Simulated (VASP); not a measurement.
# What spin-orbit coupling changes in LaAlGe, part 3 of 4

Aim: run bands, DOS and a relaxation of LaAlGe twice, without and with spin-orbit coupling. All runs use LDA. Left out of this account: 1 further run (fields: a reference on another mesh). The start is a cell from a database of measured crystal structures.

VASP 6.6.1, plane waves and PAW; the level of theory is named at each step.

Still holding for the runs below: The k-mesh is coarse for a metal.

So far. Step 3 (Band structure (LDA + SOC)): There is no gap at this level. Without the coupling there was no gap either. The run took 6.8 times the core time, with 68 spinor bands against 44. Step 3 (Band structure (LDA + SOC)): Of the bands kept, 4 cross the Fermi level on this path (spinor bands, one electron each).

### Step 4. Total and projected DOS (LDA)

This step: LDA; plane waves and PAW (La, Al, Ge_d) (VASP 6.6.1).

Here the states are counted by energy and projected on the atoms.

The input, INCAR:

```
SYSTEM = LaAlGe
PREC = Accurate
ENCUT = 410
EDIFF = 1E-06
NELM = 100
ISMEAR = -5
SIGMA = 0.05
LREAL = .FALSE.
ALGO = Normal
GGA = CA
NBANDS = 44
LASPH = .TRUE.
LORBIT = 11
LWAVE = .FALSE.
LCHARG = .FALSE.
KPAR = 4
NEDOS = 2001
```

The input, POSCAR:

```
LaAlGe
1.0
    0.0000000000     -4.3360000000      0.0000000000
   -4.3360000000      0.0000000000      0.0000000000
    2.1680000000     -2.1680000000     -7.4140000000
La Al Ge
2 2 2
Direct
    0.0000000000      0.0000000000      0.0000000000
    0.7500000000      0.7500000000      0.5000000000
    0.5823000000      0.4177000000      0.8354000000
    0.3323000000      0.1677000000      0.3354000000
    0.4160000000      0.5840000000      0.1680000000
    0.1660000000      0.3340000000      0.6680000000
```

The input, KPOINTS:

```
Automatic mesh
0
Gamma
6 6 6
0 0 0
```

The projector-augmented-wave data sets are La, Al and Ge_d (LDA family, release 64).

On the command line:

```bash
> mpirun -np 4 vasp_std
```

Output:

```text
[... set-up lines as in an earlier step ...]
 entering main loop
       N       E                     dE             d eps       ncg     rms          rms(c)
DAV:   1     0.548438143652E+03    0.54844E+03   -0.18869E+04  2912   0.201E+03
DAV:   2     0.954734887688E+02   -0.45296E+03   -0.40015E+03  2968   0.468E+02
DAV:   3    -0.229087688321E+02   -0.11838E+03   -0.11316E+03  2924   0.193E+02
DAV:   4    -0.337343741083E+02   -0.10826E+02   -0.10610E+02  4148   0.623E+01
DAV:   5    -0.345577519006E+02   -0.82338E+00   -0.82166E+00  5044   0.166E+01    0.565E+00
DAV:   6    -0.344323763128E+02    0.12538E+00   -0.72648E-01  4856   0.446E+00    0.307E+00
DAV:   7    -0.343524956740E+02    0.79881E-01   -0.15205E-01  4296   0.233E+00    0.511E-01
DAV:   8    -0.343512705070E+02    0.12252E-02   -0.22690E-02  5152   0.799E-01    0.162E-01
DAV:   9    -0.343510317682E+02    0.23874E-03   -0.23348E-03  4528   0.290E-01    0.661E-02
DAV:  10    -0.343510515020E+02   -0.19734E-04   -0.20215E-04  4904   0.863E-02    0.385E-02
DAV:  11    -0.343510542430E+02   -0.27410E-05   -0.31619E-05  4800   0.240E-02    0.656E-03
DAV:  12    -0.343510527614E+02    0.14816E-05   -0.35571E-06  3784   0.164E-02    0.285E-03
DAV:  13    -0.343510526948E+02    0.66624E-07   -0.46798E-07  2816   0.590E-03
   1 F= -.34351053E+02 E0= -.34351053E+02  d E =0.000000E+00
 -----------------------------------------------------------------------------
|                                                                             |
|           W    W    AA    RRRRR   N    N  II  N    N   GGGG   !!!           |
|           W    W   A  A   R    R  NN   N  II  NN   N  G    G  !!!           |
|           W    W  A    A  R    R  N N  N  II  N N  N  G       !!!           |
|           W WW W  AAAAAA  RRRRR   N  N N  II  N  N N  G  GGG   !            |
|           WW  WW  A    A  R   R   N   NN  II  N   NN  G    G                |
|           W    W  A    A  R    R  N    N  II  N    N   GGGG   !!!           |
|                                                                             |
|     Tetrahedron method does not include variations of the Fermi             |
|     occupations, so forces and stress will be inaccurate. We suggest        |
|     using a different smearing scheme ISMEAR = 1 or 2 for metals in         |
|     relaxations.                                                            |
|                                                                             |
 -----------------------------------------------------------------------------
```

Wall time 33 s (4 MPI ranks of Intel Xeon 6975P-C (Granite Rapids), shared host); peak memory 1 GiB.

From OUTCAR (step 4):

```text
 Found     30 irreducible k-points:

   NELECT =      56.0000    total number of electrons

 E-fermi :   7.5963

 k-point     1 :       0.0000    0.0000    0.0000
  band No.  band energies     occupation
    ...
     24       5.5459      2.00000
     25       5.9274      2.00000
     26       6.2261      2.00000
     27       6.2261      2.00000
     28       7.1187      2.00000
     29       7.8069      0.00000
     30       7.9302      0.00000
     31       8.6559      0.00000
     32       9.0110      0.00000
     33       9.0110      0.00000
    ...

 k-point     2 :       0.1667    0.0000   -0.0000
  band No.  band energies     occupation
    ...
     24       5.4568      2.00000
     25       5.7595      2.00000
     26       6.2153      2.00000
     27       6.6278      2.00000
     28       7.2440      2.00000
     29       7.9189     -0.00000
     30       8.4257      0.00000
     31       8.5773      0.00000
     32       8.6141      0.00000
     33       8.9385      0.00000
    ...

  Total       -2.7983785     -2.7983785     -3.4190931      0.0000000      0.0000000      0.0000000
  in kB      -32.1651742    -32.1651742    -39.2998038      0.0000000      0.0000000      0.0000000
  external PRESSURE =     -34.5433841 kB  Pullay stress =       0.0000000 kB

 POSITION                                       TOTAL-FORCE (eV/Angst)
 -----------------------------------------------------------------------------------
      0.00000      0.00000      0.00000        -0.000000     -0.000000     -0.070564
     -2.16800     -4.33600     -3.70700         0.000000      0.000000     -0.070564
     -0.00000     -4.33600     -6.19366         0.000000      0.000000      0.043641
     -0.00000     -2.16800     -2.48666        -0.000000     -0.000000      0.043641
     -2.16800     -2.16800     -1.24555        -0.000000      0.000000      0.026922
     -0.00000     -2.16800     -4.95255        -0.000000      0.000000      0.026922
 -----------------------------------------------------------------------------------
    total drift:                               -0.000029      0.000028      0.002420

  FREE ENERGIE OF THE ION-ELECTRON SYSTEM (eV)
  ---------------------------------------------------
  free  energy   TOTEN  =       -34.3510526948 eV

  energy  without entropy=      -34.3510526948  energy(sigma->0) =      -34.35105269

 total charge
# of ion       s       p       d       f       tot
--------------------------------------------------
    1        2.026   5.625   0.803   0.108   8.561
    2        2.026   5.625   0.803   0.108   8.561
    3        0.423   0.403   0.000   0.000   0.826
    4        0.423   0.403   0.000   0.000   0.826
    5        1.118   1.348  10.001   0.000  12.467
    6        1.118   1.348  10.001   0.000  12.467
--------------------------------------------------
tot          7.134  14.752  21.608   0.216  43.710

[... 9 parts as in an earlier step ...]

[... 5 further parts left out ...]
```

At this level the cell is under a tension of 3.5 GPa, so at these settings it is away from equilibrium. With tetrahedra the forces and stress of a metal are not exact derivatives of the energy.

This step gave:

- electronic steps: 13
- bands: 44
- irreducible k points: 30
- free energy (TOTEN): -34.35 eV
- pressure: -3.454 GPa
- DOS at the Fermi level: 0.01355 states/eV/cell

The density of states has structure finer than the step of the table below, so its rows give means over 0.5 eV, whole bins alone (the curve runs from -12.0 to 1.66 eV). Peaks (eV: height): total -8.79: 7.59, -1.42: 7.90, -1.07: 8.52, 1.14: 9.21; Ge p -3.22: 1.17, -2.75: 1.28, -2.29: 1.05, -1.42: 1.80; Al s -9.25: 0.303, -5.95: 1.17, -4.49: 0.359, 0.27: 0.153; Ge s -9.25: 2.45, -8.79: 4.15.

States under -12.0 eV and over 1.7 eV are left out. Density of states against energy, zero at the Fermi level; means over each step; values in states/eV/cell:

| energy (eV) | total | La f | Ge p | Al s | Ge s |
| --- | --- | --- | --- | --- | --- |
| -11.0 | 0 | 0 | 0 | 0 | 0 |
| -10.5 | 0.0191 | 0 | 9.8e-6 | 0.00154 | 0.00797 |
| -10.0 | 0.636 | 2.5e-4 | 0.00162 | 0.0476 | 0.273 |
| -9.5 | 2.33 | 0.00182 | 0.00702 | 0.148 | 1.07 |
| -9.0 | 4.63 | 0.00624 | 0.0104 | 0.125 | 2.41 |
| -8.5 | 0.403 | 6.6e-4 | 4.3e-4 | 0.00323 | 0.221 |
| -8.0 | 0 | 0 | 0 | 0 | 0 |
| -7.5 | 0 | 0 | 0 | 0 | 0 |
| -7.0 | 0 | 0 | 0 | 0 | 0 |
| -6.5 | 0 | 0 | 0 | 0 | 0 |
| -6.0 | 2.66 | 0.00887 | 0.363 | 0.536 | 0.0486 |
| -5.5 | 1.23 | 0.00554 | 0.172 | 0.217 | 0.0554 |
| -5.0 | 0.982 | 0.00700 | 0.152 | 0.144 | 0.0594 |
| -4.5 | 2.11 | 0.0151 | 0.361 | 0.210 | 0.117 |
| -4.0 | 0.696 | 0.00511 | 0.119 | 0.0587 | 0.0463 |
| -3.5 | 1.41 | 0.0103 | 0.294 | 0.0336 | 0.0289 |
| -3.0 | 4.56 | 0.0310 | 1.05 | 0.0398 | 0.0318 |
| -2.5 | 4.04 | 0.0409 | 0.938 | 0.0225 | 0.0152 |
| -2.0 | 2.84 | 0.0360 | 0.653 | 0.0178 | 0.0123 |
| -1.5 | 3.73 | 0.0583 | 0.823 | 0.00727 | 0.00526 |
| -1.0 | 4.78 | 0.0815 | 0.269 | 0.0341 | 0.0189 |
| -0.5 | 2.57 | 0.102 | 0.131 | 0.0164 | 0.0118 |
| 0.0 | 1.06 | 0.104 | 0.0539 | 0.0265 | 0.0254 |
| 0.5 | 4.30 | 0.856 | 0.191 | 0.127 | 0.133 |
| 1.0 | 6.04 | 2.28 | 0.211 | 0.0809 | 0.0969 |

Force by atom:

| atom | x (eV/Å) | y (eV/Å) | z (eV/Å) | size |
| --- | --- | --- | --- | --- |
| La1 | 0.0000 | 0.0000 | -0.0706 | 0.0706 |
| La2 | 0.0000 | 0.0000 | -0.0706 | 0.0706 |
| Al3 | 0.0000 | 0.0000 | 0.0436 | 0.0436 |
| Al4 | 0.0000 | 0.0000 | 0.0436 | 0.0436 |
| Ge5 | 0.0000 | 0.0000 | 0.0269 | 0.0269 |
| Ge6 | 0.0000 | 0.0000 | 0.0269 | 0.0269 |

### Step 5. Density of states (LDA + SOC)

This step: LDA, spin-orbit coupling; plane waves and PAW (La, Al, Ge_d) (VASP 6.6.1).

Here the states are counted by energy and projected on the atoms.

INCAR, as its differences from that of step 4:

```diff
@@ -10,4 +10,9 @@
 GGA = CA
-NBANDS = 44
+LNONCOLLINEAR = .TRUE.
+MAGMOM = 0 0 0 0 0 0 0 0 0 0 0 0 0 0 0 0 0 0
+NBANDS = 68
+GGA_COMPAT = .FALSE.
 LASPH = .TRUE.
+LSORBIT = .TRUE.
+LMAXMIX = 6
 LORBIT = 11
```

POSCAR is that of step 4.

KPOINTS is that of step 4.

On the command line:

```bash
> mpirun -np 4 vasp_ncl
```

Output:

```text
[... set-up lines as in an earlier step ...]
 entering main loop
       N       E                     dE             d eps       ncg     rms          rms(c)
DAV:   1     0.656868388086E+03    0.65687E+03   -0.18795E+04  6704   0.263E+03
DAV:   2     0.185637014060E+03   -0.47123E+03   -0.43649E+03  7888   0.651E+02
DAV:   3    -0.631499614001E+01   -0.19195E+03   -0.18781E+03 10104   0.302E+02
DAV:   4    -0.324850066025E+02   -0.26170E+02   -0.25430E+02 10876   0.128E+02
DAV:   5    -0.347622661257E+02   -0.22773E+01   -0.22274E+01 12024   0.412E+01    0.609E+00
DAV:   6    -0.349455432951E+02   -0.18328E+00   -0.39627E+00 13016   0.151E+01    0.314E+00
DAV:   7    -0.349557998870E+02   -0.10257E-01   -0.94146E-01 11832   0.772E+00    0.719E-01
DAV:   8    -0.349740328427E+02   -0.18233E-01   -0.24605E-01 12992   0.338E+00    0.362E-01
DAV:   9    -0.349801732289E+02   -0.61404E-02   -0.69972E-02 12976   0.180E+00    0.253E-01
DAV:  10    -0.349821336599E+02   -0.19604E-02   -0.20804E-02 13048   0.877E-01    0.123E-01
DAV:  11    -0.349826651971E+02   -0.53154E-03   -0.61513E-03 12112   0.510E-01    0.189E-02
DAV:  12    -0.349828543942E+02   -0.18920E-03   -0.18937E-03 13008   0.233E-01    0.213E-02
DAV:  13    -0.349829072907E+02   -0.52896E-04   -0.56059E-04 12072   0.128E-01    0.146E-02
DAV:  14    -0.349829220260E+02   -0.14735E-04   -0.17825E-04 10168   0.783E-02    0.106E-02
DAV:  15    -0.349829270915E+02   -0.50655E-05   -0.50293E-05  8280   0.403E-02    0.288E-03
DAV:  16    -0.349829285209E+02   -0.14294E-05   -0.15597E-05  6144   0.211E-02    0.401E-03
DAV:  17    -0.349829286732E+02   -0.15225E-06   -0.49254E-06  6216   0.168E-02
   1 F= -.34982929E+02 E0= -.34982929E+02  d E =0.000000E+00  mag=    -0.0000    -0.0000    -0.0000
 [... a notice as in an earlier step ...]
```

Elapsed: 4.2 min, on 4 MPI ranks; peak memory 2.8 GiB.

Parts of OUTCAR (step 5):

```text
   NELECT =      56.0000    total number of electrons

 E-fermi :   7.6044

 k-point     1 :       0.0000    0.0000    0.0000
  band No.  band energies     occupation
    ...
     52       6.1876      1.00000
     53       6.2673      1.00000
     54       6.2673      1.00000
     55       7.1165      1.00000
     56       7.1165      1.00000
     57       7.8077      0.00000
     58       7.8077      0.00000
     59       7.9287      0.00000
     60       7.9287      0.00000
     61       8.6514      0.00000
    ...

  Total       -2.8318563     -2.8318563     -3.4341529      0.0000000      0.0000000      0.0000000
  in kB      -32.5499755    -32.5499755    -39.4729044      0.0000000      0.0000000      0.0000000
  external PRESSURE =     -34.8576185 kB  Pullay stress =       0.0000000 kB

 POSITION                                       TOTAL-FORCE (eV/Angst)
 -----------------------------------------------------------------------------------
      0.00000      0.00000      0.00000         0.000000     -0.000000     -0.070480
     -2.16800     -4.33600     -3.70700         0.000000     -0.000000     -0.070480
     -0.00000     -4.33600     -6.19366         0.000000     -0.000000      0.047492
     -0.00000     -2.16800     -2.48666         0.000000     -0.000000      0.047492
     -2.16800     -2.16800     -1.24555         0.000000      0.000000      0.022988
     -0.00000     -2.16800     -4.95255        -0.000000     -0.000000      0.022988
 -----------------------------------------------------------------------------------
    total drift:                               -0.000028      0.000028      0.002307

  FREE ENERGIE OF THE ION-ELECTRON SYSTEM (eV)
  ---------------------------------------------------
  free  energy   TOTEN  =       -34.9829286732 eV

  energy  without entropy=      -34.9829286732  energy(sigma->0) =      -34.98292867

 Spin-Orbit-Coupling matrix elements
 Ion:    1  E_soc:     -0.6138897
 Ion:    2  E_soc:     -0.6138897
 Ion:    3  E_soc:     -0.0003000
 Ion:    4  E_soc:     -0.0003000
 Ion:    5  E_soc:     -0.0208106
 Ion:    6  E_soc:     -0.0208106

[... 12 parts as in an earlier step ...]

[... 8 further parts left out ...]
```

Numbers from this step:

```yaml
electronic_steps: 17
bands: 68
irreducible_k_points: 48
free_energy_toten: -34.98 eV
fermi_energy: 7.604 eV
pressure: -3.486 GPa
dos_at_the_fermi_level: 0.02188 states/eV/cell
```

On-site spin-orbit energy by atom:

| atom | on-site spin-orbit energy (eV) |
| --- | --- |
| La1 | -0.614 |
| La2 | -0.614 |
| Al3 | 0.000 |
| Al4 | 0.000 |
| Ge5 | -0.021 |
| Ge6 | -0.021 |

The density of states has structure finer than the step of the table below, so its rows give means over 0.5 eV, whole bins alone (the curve runs from -12.0 to 0.994 eV). Peaks (eV: height): total -8.80: 7.29, -1.44: 7.62, -1.10: 7.58, 0.60: 5.68; Ge p -3.25: 1.18, -2.74: 1.24, -2.46: 1.05, -1.44: 1.69; La d -1.44: 1.02, -1.10: 1.24, -0.31: 0.805, 0.60: 0.869; Al p -3.25: 0.364, -2.74: 0.381, -2.35: 0.259, -1.10: 0.481.

States under -12.0 eV and over 1.0 eV are left out. Table of density of states by energy, zero at the Fermi level; means over each step; 7 of 8 lines; values in states/eV/cell:

| energy (eV) | total | Ge p | La d | La f | Al p | Al s | La p |
| --- | --- | --- | --- | --- | --- | --- | --- |
| -11.0 | 0 | 0 | 0 | 0 | 0 | 0 | 0 |
| -10.5 | 0.0216 | 1.9e-5 | 0 | 2.7e-6 | 2.8e-5 | 0.00175 | 3.6e-4 |
| -10.0 | 0.634 | 0.00163 | 0.00124 | 2.4e-4 | 0.00238 | 0.0473 | 0.0209 |
| -9.5 | 2.32 | 0.00698 | 0.0158 | 0.00178 | 0.0177 | 0.147 | 0.120 |
| -9.0 | 4.65 | 0.0105 | 0.0624 | 0.00628 | 0.0876 | 0.125 | 0.169 |
| -8.5 | 0.358 | 4.2e-4 | 0.00434 | 6.0e-4 | 0.00847 | 0.00300 | 0.0144 |
| -8.0 | 0 | 0 | 0 | 0 | 0 | 0 | 0 |
| -7.5 | 0 | 0 | 0 | 0 | 0 | 0 | 0 |
| -7.0 | 0 | 0 | 0 | 0 | 0 | 0 | 0 |
| -6.5 | 2.1e-5 | 3.0e-6 | 0 | 0 | 0 | 4.2e-6 | 0 |
| -6.0 | 2.70 | 0.368 | 0.0892 | 0.00903 | 0.0163 | 0.544 | 0.0612 |
| -5.5 | 1.18 | 0.165 | 0.0393 | 0.00535 | 0.0158 | 0.208 | 0.0230 |
| -5.0 | 0.988 | 0.154 | 0.0305 | 0.00711 | 0.0264 | 0.144 | 0.0184 |
| -4.5 | 2.10 | 0.361 | 0.0625 | 0.0151 | 0.0890 | 0.209 | 0.0330 |
| -4.0 | 0.683 | 0.116 | 0.0258 | 0.00496 | 0.0300 | 0.0578 | 0.00917 |
| -3.5 | 1.50 | 0.315 | 0.0684 | 0.0109 | 0.0957 | 0.0343 | 0.0255 |
| -3.0 | 4.51 | 1.04 | 0.251 | 0.0310 | 0.326 | 0.0385 | 0.0978 |
| -2.5 | 4.03 | 0.935 | 0.294 | 0.0411 | 0.246 | 0.0224 | 0.0827 |
| -2.0 | 2.79 | 0.642 | 0.234 | 0.0355 | 0.122 | 0.0172 | 0.0777 |
| -1.5 | 3.71 | 0.805 | 0.487 | 0.0574 | 0.0972 | 0.00842 | 0.101 |
| -1.0 | 4.77 | 0.275 | 0.859 | 0.0822 | 0.285 | 0.0336 | 0.119 |
| -0.5 | 2.57 | 0.131 | 0.591 | 0.102 | 0.119 | 0.0165 | 0.0223 |
| 0.0 | 1.04 | 0.0523 | 0.194 | 0.107 | 0.0436 | 0.0280 | 0.00598 |
| 0.5 | 4.35 | 0.193 | 0.659 | 0.883 | 0.154 | 0.126 | 0.0296 |

Force by atom:

| atom | x (eV/Å) | y (eV/Å) | z (eV/Å) | size |
| --- | --- | --- | --- | --- |
| La1 | 0.0000 | 0.0000 | -0.0705 | 0.0705 |
| La2 | 0.0000 | 0.0000 | -0.0705 | 0.0705 |
| Al3 | 0.0000 | 0.0000 | 0.0475 | 0.0475 |
| Al4 | 0.0000 | 0.0000 | 0.0475 | 0.0475 |
| Ge5 | 0.0000 | 0.0000 | 0.0230 | 0.0230 |
| Ge6 | 0.0000 | 0.0000 | 0.0230 | 0.0230 |

The DOS at the Fermi level goes from 0.0136 to 0.0219 states/eV/cell, a number that is sensitive to the mesh. The run took 7.6 times the core time, with 68 spinor bands against 44. Of the states within 0.3 eV of the Fermi level, the largest shares in the PAW spheres are La d 19 %, La f 10 % and Ge p 5 %. The rest lies in smaller channels or between the spheres.

(Continued in part 4 of 4.)

[Lines on the potential files, build, host, timing and source positions are cut from VASP's logs without a mark.]

[Logs are printed without paths, hosts, clocks, repeated set-up lines and the standing remarks that a program may print on its own settings, such as how far it seeks lower states.]

[Hosts, paths, dates, database ids (printed as entryN), source tags and the programs' standing remarks are cut or masked in the printed files.]

[A measured line is paired with the nearest computed mode of its activity, which favours agreement.]

[In band tables of VASP the shares of atoms and orbitals are scaled to a sum of 1 inside the atoms' spheres.]
